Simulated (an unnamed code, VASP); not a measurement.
**AgBr (Bromargyrite): VASP beside the unnamed code**

Wanted: the spread between two codes on one cell, functional and k mesh. The cell is taken from a series of VASP runs on this material, whose earlier steps may have relaxed, scaled or displaced it; both programs get it as it stands.

Method: plane waves, with VASP 6.6.1 beside it; relaxation of cell and atoms at LDA, in the unnamed code.

### 1. Set-up

Symmetry: Fm-3m, No. 225, cubic system. Conventional cell: a = 5.588 Å, b = 5.588 Å, c = 5.588 Å, α = 90.00°, β = 90.00°, γ = 90.00°. Nearest to Ag lie 6 Br at 2.79 Å. Nearest to Br lie 6 Ag at 2.79 Å. Farther neighbours and most contacts between anions are not listed.

### 2. The unnamed code: relaxation of cell and atoms, LDA

The unnamed code runs on its default PAW (the set named soft_2) files.

The relaxed volume is the usual yardstick between codes: its relative difference is about their pressure difference at one cell divided by the bulk modulus.

The input, input.yaml:

```yaml
crystal:
  lattice:
    - [0.0, 2.794013483, 2.794013483]
    - [2.794013483, 0.0, 2.794013483]
    - [2.794013483, 2.794013483, 0.0]
  atoms:
    - { symbol: Ag, position: [0.0, 0.0, 0.0] }
    - { symbol: Br, position: [0.5, 0.5, 0.5] }
hamiltonian:
  xc: lda
  pseudopotentials: { kind: paw }
kpoints:
  mp_grid: { grid: [6, 6, 6] }
scf:
  occupations: { method: gaussian, width: 0.03 }
relax:
  f_tol: 0.01
  max_steps: 60
  cell: { stress_tol: 0.05 }
output:
  forces: true
  stress: true
  write_density: true
  write_potential: true
  elf: true
  volumetric_format: npy
```

The run is started by

```sh
$ dft run input.yaml --threads 4 --pin off --max-ram 9216MiB --backend cpu --events-out ev --progress --plain --runs-dir out
```

Numbers of over 12 decimals in the logs are rounded to 6 here.

Output:

```text
Engine: dft, aarch64-unknown-linux-gnu
Pseudopotentials: kind: paw
Pseudopotential: Ag, paw, valence charge 19, recommended cutoff 420 eV (normal), Ag.paw
Pseudopotential: Br, paw, valence charge 7, recommended cutoff 420 eV (normal), Br.paw
Functional definition: SPW92
  exchange = slater_x
  correlation = pw_c
Crystal: 2 atoms, lattice volume = 43.623 Å³
Basis set: ecut = 420 eV, 869 PW (Γ)
Bands: 17, of which v1, the nominal top of the filled ones, is band 13 counted from 1 (12 counted from 0)
Symmetry: 48 space group operations
Space group: Fm-3m (ITA 225), of the structure as read, at distance tolerance 3.5e-5 Å
k-points: 16 of 216
Non-local potential: Ag, projectors of the file, l = 0: 3, l = 1: 2, l = 2: 2, l = 3: 1
Non-local potential: Br, projectors of the file, l = 0: 2, l = 1: 2, l = 2: 2
PAW form: soft (Blöchl's): semilocal exchange-correlation on the pseudo side does not see the compensation charge
PAW frozen core: Ag, regenerated for the run's functional, and the local potential with it (the file was generated under x = pbe(κ = 0.804, μ = 0.219515), c = pbe(β = 0.066725))
PAW frozen core: Br, regenerated for the run's functional, and the local potential with it (the file was generated under x = pbe(κ = 0.804, μ = 0.219515), c = pbe(β = 0.066725))
PAW one-centre angular grid: Ag, 590 points (default); XC on 64 Gauss nodes
PAW one-centre angular grid: Br, 110 points (default); XC on 64 Gauss nodes
Initial density: superposition of atomic densities (neutral atoms: chi_scale 0, normalization atom), corrected by the library's trained network
Initial wavefunctions: pseudopotential atomic-orbital guess
Functional: x = slater, c = lda
SCF iter   1: F=—  HF=-10152.477308 eV  |F-HF|=—  |Δ(HF+E_count)|=         —  Δρ=9.70e-3  dr2=3.29e-2  ethr=1.77e-3  ⟨swp⟩=5.2  Hψ=1328  notcnv=0
preconditioner: auto → none  [insulator: Δε(μ)=0.281 eV  Ē_g=10.788 eV  σ=0.030 eV  W_gap=1.00  n_scr=14 (ndim 8)  ℏωp=23.9 eV  f_vac=0.014  D(μ)=0.00/eV (n_scr^D=0)  ε∞_Penn≈5.9]
SCF iter   2: F=—  HF=-10152.471150 eV  |F-HF|=—  |Δ(HF+E_count)|=   6.16e-3  Δρ=4.73e-3  dr2=6.73e-3  ethr=1.27e-4  ⟨swp⟩=2.8  Hψ=643  notcnv=0
SCF iter   3: F=—  HF=-10152.469224 eV  |F-HF|=—  |Δ(HF+E_count)|=   1.93e-3  Δρ=1.91e-3  dr2=6.81e-4  ethr=2.59e-5  ⟨swp⟩=2.4  Hψ=498  notcnv=0
SCF iter   4: F=—  HF=-10152.469070 eV  |F-HF|=—  |Δ(HF+E_count)|=   1.54e-4  Δρ=4.81e-4  dr2=5.03e-5  ethr=2.62e-6  ⟨swp⟩=2.2  Hψ=407  notcnv=0
SCF iter   5: F=—  HF=-10152.469027 eV  |F-HF|=—  |Δ(HF+E_count)|=   4.25e-5  Δρ=3.67e-5  dr2=2.27e-7  ethr=1.93e-7  ⟨swp⟩=1.2  Hψ=283  notcnv=0
SCF iter   6: F=-10152.469027 eV  HF=-10152.469027 eV  |F-HF|=3.86e-9  |Δ(HF+E_count)|=   2.98e-8  Δρ=4.83e-6  dr2=6.16e-9  ethr=3.85e-10  ⟨swp⟩=9.8  Hψ=1852  notcnv=0
SCF 1 converged in 6 iterations: F = -10152.469027 eV  dr2 = 6.16e-9
  greatest PAW one-centre occupation: 1.002 electrons in one spin orbital (limit 2), on the Ag atom at site 0 (counted from 0), in its partial waves of l = 0
relax step   1: F+E_penalty+E_count = -10152.46902727 eV  Δ(F+E_penalty+E_count) = +0.000e0 eV  max|allowed force component| = 9.992e-30 eV/Å  Δτ_max = 0.0000 Å  P = -0.104 GPa  Ω = 43.623 Å³  (6 SCF iters, dr2 threshold 1.00e-7 eV, accepted)
[...]
relax step   2: F+E_penalty+E_count = -10152.46906470 eV  Δ(F+E_penalty+E_count) = -3.743e-5 eV  max|allowed force component| = 4.766e-31 eV/Å  Δτ_max = 0.0000 Å  P = +0.059 GPa  Ω = 43.510 Å³  energy of the carried Pulay correction = +2.156e-5 eV  (4 SCF iters, dr2 threshold 2.70e-8 eV, accepted)
[...]
relax step   3: F+E_penalty+E_count = -10152.46906438 eV  Δ(F+E_penalty+E_count) = +3.139e-7 eV  max|allowed force component| = 1.348e-30 eV/Å  Δτ_max = 0.0000 Å  P = -0.000 GPa  Ω = 43.551 Å³  energy of the carried Pulay correction = +1.374e-5 eV  (3 SCF iters, dr2 threshold 8.78e-9 eV, accepted)
[...]
relax step   4: F+E_penalty+E_count = -10152.46906177 eV  Δ(F+E_penalty+E_count) = +2.616e-6 eV  max|allowed force component| = 4.470e-30 eV/Å  Δτ_max = 0.0000 Å  P = -0.000 GPa  Ω = 43.551 Å³  stress off target by 3.44e-4 GPa  SCF on the basis re-selected at this cell (its energy is not comparable with the rows above)  (3 SCF iters)
basis re-selected at this cell: Δ(F+E_penalty+E_count) = +2.616e-6 eV, ΔP = -0.000 GPa vs the last step (what re-selecting the basis moved, of the pressure what is left beyond the Pulay correction that the steps carried, after the strain that the cell walked since its last selection, with what the two solves' SCF thresholds leave and, on support functions, any second-order correction that the steps lacked; it is no m [...]
SCF converged after 3 iterations
Free energy (F): -10152.469062 eV
Harris-Foulkes:  -10152.469062 eV  (|F-HF|=7.28e-12)
Internal energy: -10152.469062 eV  (E = F + TS)
E sigma→0 (E₀):  -10152.469062 eV
Fermi energy:    9.528126 eV
--- Per-component energies (eV) ---
  E_band       = -342.101254
  E_kinetic    = 663.128063
  E_local      = -3207.716578  (includes V_loc(G=0)·N_el)
  E_nonlocal   = 161.722014
  E_hartree    = 1404.415044
  E_xc         = -443.720592
  E_vxc        = -337.987141  (∫ρ·V_xc dr)
  E_paw        = -5934.218437  (= ΣΔE_a)
  E_vpaw       = -430.077946  (= ΣTr[D̂ρ^β])
  E_aug_tail   = 0.000265  (compensation charges beyond the density's cutoff)
  E_ewald      = -2797.010159
  E_core_change = 0.931319  (= ΣΔE_core)
  E_smearing   = -0.000000  (= −TS)
  E_closure    = -0.000000  (closes the sum)
  Σ components = -10152.469062   (vs F -10152.469062, Δ=0.00e0)
--- Forces (eV/Å), atoms counted from 1 ---
  atom   1  Ag     0.00000000    -0.00000000     0.00000000
  atom   2  Br    -0.00000000    -0.00000000     0.00000000
  max |Σ_I F_I| component: 8.68e-30 eV/Å
--- Stress (GPa, compression-positive) ---
       -0.000344      -0.000000      -0.000000
        0.000000      -0.000344       0.000000
       -0.000000       0.000000      -0.000344
  P = ⅓ Tr σ = -0.0003 GPa (-0.003 kbar)
--- Band table (eV; the first three rows and the last of 16) ---
  k-point 0: bands = [... 9 lower, 6.0906, 7.0952, 7.0952, 7.0952, 9.7162, 19.1735, 19.1735, 19.1735]
  k-point 1: bands = [... 9 lower, 6.1805, 6.6358, 7.8939, 7.8939, 11.1692, 17.1522, 18.3589, 18.3589]
  k-point 2: bands = [... 9 lower, 6.3738, 6.7445, 8.8914, 8.8914, 12.5840, 15.9897, 16.5317, 16.5317]
  k-point 15: bands = [... 9 lower, 6.6056, 6.6376, 6.6895, 7.3753, 12.1367, 16.3778, 17.4883, 17.5627]
--- Relaxed structure (3 steps of the walk, 3 accepted, 1 SCFs on fresh bases) ---
  F+E_penalty+E_count = -10152.46906177 eV   max|allowed force component| = 4.470e-30 eV/Å   (the final SCF, on the basis selected at the relaxed cell)
  cell:  # Å, volume = 43.5512 Å³
    - [0, 2.792479, 2.792479]
    - [2.792479, 0, 2.792479]
    - [2.792479, 2.792479, 0]
  atoms:
    - { symbol: Ag, position: [0, 0, 0] }
    - { symbol: Br, position: [0.5, 0.5, 0.5] }
```

It took 1.2 s on 4 threads of Arm Neoverse V1, shared host; peak memory 0.31 GiB.

### 3. VASP: relaxation of cell and atoms, LDA

The same cell, functional (in two slightly different forms), mesh and smearing now go to VASP, with its own data sets and cutoff.

Lines of VASP's logs that name or quote its potential files are left out.

The input, INCAR:

```
SYSTEM = AgBr
PREC = Accurate
ENCUT = 450
EDIFF = 1E-06
NELM = 100
ISMEAR = 0
SIGMA = 0.03
LREAL = .FALSE.
ALGO = Normal
GGA = CA
NBANDS = 15
LASPH = .TRUE.
LORBIT = 11
LWAVE = .FALSE.
LCHARG = .FALSE.
KPAR = 4
IBRION = 2
NSW = 50
ISIF = 3
EDIFFG = -0.006
```

The input, POSCAR:

```
AgBr
1.0
    0.0000000000      2.7940134830      2.7940134830
    2.7940134830      0.0000000000      2.7940134830
    2.7940134830      2.7940134830      0.0000000000
Ag Br
1 1
Direct
    0.0000000000      0.0000000000      0.0000000000
    0.5000000000      0.5000000000      0.5000000000
```

The input, KPOINTS:

```
Automatic mesh
0
Gamma
6 6 6
0 0 0
```

Potentials, in the order of the species: Ag and Br (LDA family, release 64).

The run is started by

```sh
$ mpirun -np 4 vasp_std
```

Output:

```text
[banner, memory and clock lines left out]
running    4 mpi-ranks, on    1 nodes
 distrk:  each k-point on    1 cores,    4 groups
 distr:  one band on    1 cores,    1 groups

 POSCAR found type information on POSCAR AgBr
 POSCAR found :  2 types and       2 ions
 LDA part: xc-table for (Slater(with rela. corr.)+CA(PZ))
 , standard interpolation
 POSCAR, INCAR and KPOINTS ok, starting setup
 FFT: planning ... GRIDC
 FFT: planning ... GRID_SOFT
 FFT: planning ... GRID
 WAVECAR not read
 entering main loop
       N       E                     dE             d eps       ncg     rms          rms(c)
DAV:   1     0.859646929292E+02    0.85965E+02   -0.77619E+03   512   0.947E+02
DAV:   2    -0.345925456276E+01   -0.89424E+02   -0.82486E+02   599   0.211E+02
DAV:   3    -0.650717570887E+01   -0.30479E+01   -0.30412E+01   564   0.403E+01
DAV:   4    -0.652410469304E+01   -0.16929E-01   -0.16928E-01   585   0.324E+00
DAV:   5    -0.652426231886E+01   -0.15763E-03   -0.15762E-03   627   0.307E-01    0.771E+00
DAV:   6    -0.641731532077E+01    0.10695E+00   -0.22276E-01   550   0.688E+00    0.509E+00
DAV:   7    -0.641118312867E+01    0.61322E-02   -0.41673E-02   536   0.146E+00    0.177E+00
DAV:   8    -0.640992878790E+01    0.12543E-02   -0.24096E-03   592   0.515E-01    0.236E-01
DAV:   9    -0.640982478006E+01    0.10401E-03   -0.35382E-04   564   0.198E-01    0.430E-02
DAV:  10    -0.640982506623E+01   -0.28617E-06   -0.90093E-06   585   0.435E-02
   1 F= -.64098251E+01 E0= -.64098251E+01  d E =-.640983E+01
 curvature:   0.00 expect dE= 0.000E+00 dE for cont linesearch  0.000E+00
 trial: gam= 0.00000 g(F)=  0.279E-60 g(S)=  0.233E-05 ort = 0.000E+00 (trialstep = 0.100E+01)
 search vector abs. value=  0.233E-05
 reached required accuracy - stopping structural energy minimisation
```

Hardware: 4 MPI ranks of Intel Xeon 6975P-C (Granite Rapids), shared host.

Parts of OUTCAR (step 3):

```text
ion  position               nearest neighbor table
   1  0.000  0.000  0.000-   2 2.79   2 2.79   2 2.79   2 2.79   2 2.79   2 2.79
   2  0.500  0.500  0.500-   1 2.79   1 2.79   1 2.79   1 2.79   1 2.79   1 2.79

  LATTYP: Found a face centered cubic cell.
 ALAT       =     5.5880269660

 Subroutine GETGRP returns: Found 48 space group operations
 (whereof 48 operations were pure point group operations)

The static configuration has the point symmetry O_h .

 Found     16 irreducible k-points:

   k-points           NKPTS =     16   k-points in BZ     NKDIM =     16   number of bands    NBANDS=     15

   dimension x,y,z NGX =    28 NGY =   28 NGZ =   28
   dimension x,y,z NGXF=    56 NGYF=   56 NGZF=   56

   ENCUT  =  450.0 eV  33.07 Ry    5.75 a.u.   6.83  6.83  6.83*2*pi/ulx,y,z

   NELECT =      18.0000    total number of electrons

 k-points in reciprocal lattice and weights: Automatic mesh
   0.00000000  0.00000000  0.00000000       0.005
   0.16666667  0.00000000  0.00000000       0.037
   0.33333333  0.00000000  0.00000000       0.037
   0.50000000  0.00000000  0.00000000       0.019
   0.16666667  0.16666667  0.00000000       0.028
   0.33333333  0.16666667  0.00000000       0.111
   0.50000000  0.16666667  0.00000000       0.111
  -0.33333333  0.16666667  0.00000000       0.111
  -0.16666667  0.16666667  0.00000000       0.056
[...]
-0.33333333  0.33333333  0.16666667       0.111
  -0.33333333  0.50000000  0.16666667       0.056

 average (electrostatic) potential at core
       1 -73.3391       2 -67.2586

 E-fermi :   4.7144

 k-point     1 :       0.0000    0.0000    0.0000
  band No.  band energies     occupation
    ...
      5       1.3065      2.00000
      6       1.3065      2.00000
      7       2.3230      2.00000
      8       2.3230      2.00000
      9       2.3230      2.00000
     10       4.9693      0.00000
     11      14.3703      0.00000
     12      14.3703      0.00000
     13      14.3703      0.00000
     14      15.2451      0.00000
    ...

 k-point     2 :       0.1667    0.0000    0.0000
  band No.  band energies     occupation
    ...
      5       1.3959      2.00000
      6       1.3959      2.00000
      7       1.8586      2.00000
      8       3.1164      2.00000
      9       3.1164      2.00000
     10       6.4133      0.00000
     11      12.3637      0.00000
     12      13.5615      0.00000
     13      13.5615      0.00000
     14      15.4935      0.00000
    ...

 k-point     3 :       0.3333    0.0000    0.0000
  band No.  band energies     occupation
    ...
      5       1.5885      2.00000
      6       1.5885      2.00000
      7       1.9627      2.00000
      8       4.1112      2.00000
      9       4.1112      2.00000
     10       7.8157      0.00000
     11      11.2203      0.00000
     12      11.7393      0.00000
     13      11.7393      0.00000
     14      15.8147      0.00000
    ...

  Total       -0.0056725     -0.0056725     -0.0056725     -0.0000000      0.0000000     -0.0000000
  in kB       -0.2083381     -0.2083381     -0.2083381     -0.0000000      0.0000000     -0.0000000
  external PRESSURE =      -0.2083381 kB  Pullay stress =       0.0000000 kB

  energy-cutoff  :      450.00
  volume of cell :       43.62
      direct lattice vectors                 reciprocal lattice vectors
     0.000000000  2.794013483  2.794013483    -0.178954040  0.178954040  0.178954040
     2.794013483  0.000000000  2.794013483     0.178954040 -0.178954040  0.178954040
     2.794013483  2.794013483  0.000000000     0.178954040  0.178954040 -0.178954040

 POSITION                                       TOTAL-FORCE (eV/Angst)
 -----------------------------------------------------------------------------------
      0.00000      0.00000      0.00000         0.000000     -0.000000      0.000000
      2.79401      2.79401      2.79401        -0.000000      0.000000     -0.000000
 -----------------------------------------------------------------------------------
    total drift:                                0.000000      0.000000      0.000000

  FREE ENERGIE OF THE ION-ELECTRON SYSTEM (eV)
  ---------------------------------------------------
  free  energy   TOTEN  =        -6.4098250662 eV

  energy  without entropy=       -6.4098250662  energy(sigma->0) =       -6.40982507

 reached required accuracy - stopping structural energy minimisation

 total charge
# of ion       s       p       d       tot
------------------------------------------
    1        0.263   0.192   9.332   9.786
    2        1.619   3.184   0.037   4.840
--------------------------------------------------
tot          1.882   3.376   9.369  14.627

[... 3 further parts left out ...]
```

CONTCAR:

```
AgBr
   1.00000000000000
     0.0000000000000000    2.7940134830000001    2.7940134830000001
     2.7940134830000001    0.0000000000000000    2.7940134830000001
     2.7940134830000001    2.7940134830000001    0.0000000000000000
  Ag              Br
     1     1
Direct
     0.0000000000000000    0.0000000000000000    0.0000000000000000
     0.5000000000000000    0.5000000000000000    0.5000000000000000
```

### 4. Differences

Known differences besides the potentials themselves: the two LDA forms differ slightly; both relaxations stop at a tolerance, which leaves soft axes loose, and VASP keeps its plane-wave basis; the data sets hold 26 valence electrons in the unnamed code (default PAW (the set named soft_2) files) and 18 in VASP; the cutoff is 420 eV in the unnamed code and 450 eV in VASP; VASP's log shows a relativistic correction to its local exchange, the unnamed code's none; the unnamed code adds a Pulay correction to the stress that steers its cell, VASP none. Total energies have different zeros and are not compared.

Both answers:

```tsv
quantity	unnamed code	VASP	difference
volume (Å³)	43.55	43.62	-0.16 %
edge a after relaxation, in the typed setting (Å)	3.949	3.951	-0.05 %
```

The walks stopped with 0.00 GPa left in the unnamed code and -0.02 GPa in VASP; each walk ends within a tolerance, so the volume difference is uncertain by about these residues over the bulk modulus, most in soft cells.

### 5. Outcome

- difference in volume (relaxation of cell and atoms, LDA): -0.16 %

In words: The difference in volume is -0.16 % (relaxation of cell and atoms, LDA), within the 1.2 % picked in this series as the mark of a large difference, as far as the stopping tolerances let one tell. Such differences can come from data sets, numerical settings and the points named under the comparisons, not from the functional's error against experiment.

[Lines on the potential files, build, host, timing and source positions are cut from VASP's logs without a mark.]

[Logs are printed without paths, hosts, clocks, repeated set-up lines and the standing remarks that a program may print on its own settings, such as how far it seeks lower states.]

[Hosts, paths, dates, database ids (printed as entryN), source tags and the programs' standing remarks are cut or masked in the printed files.]
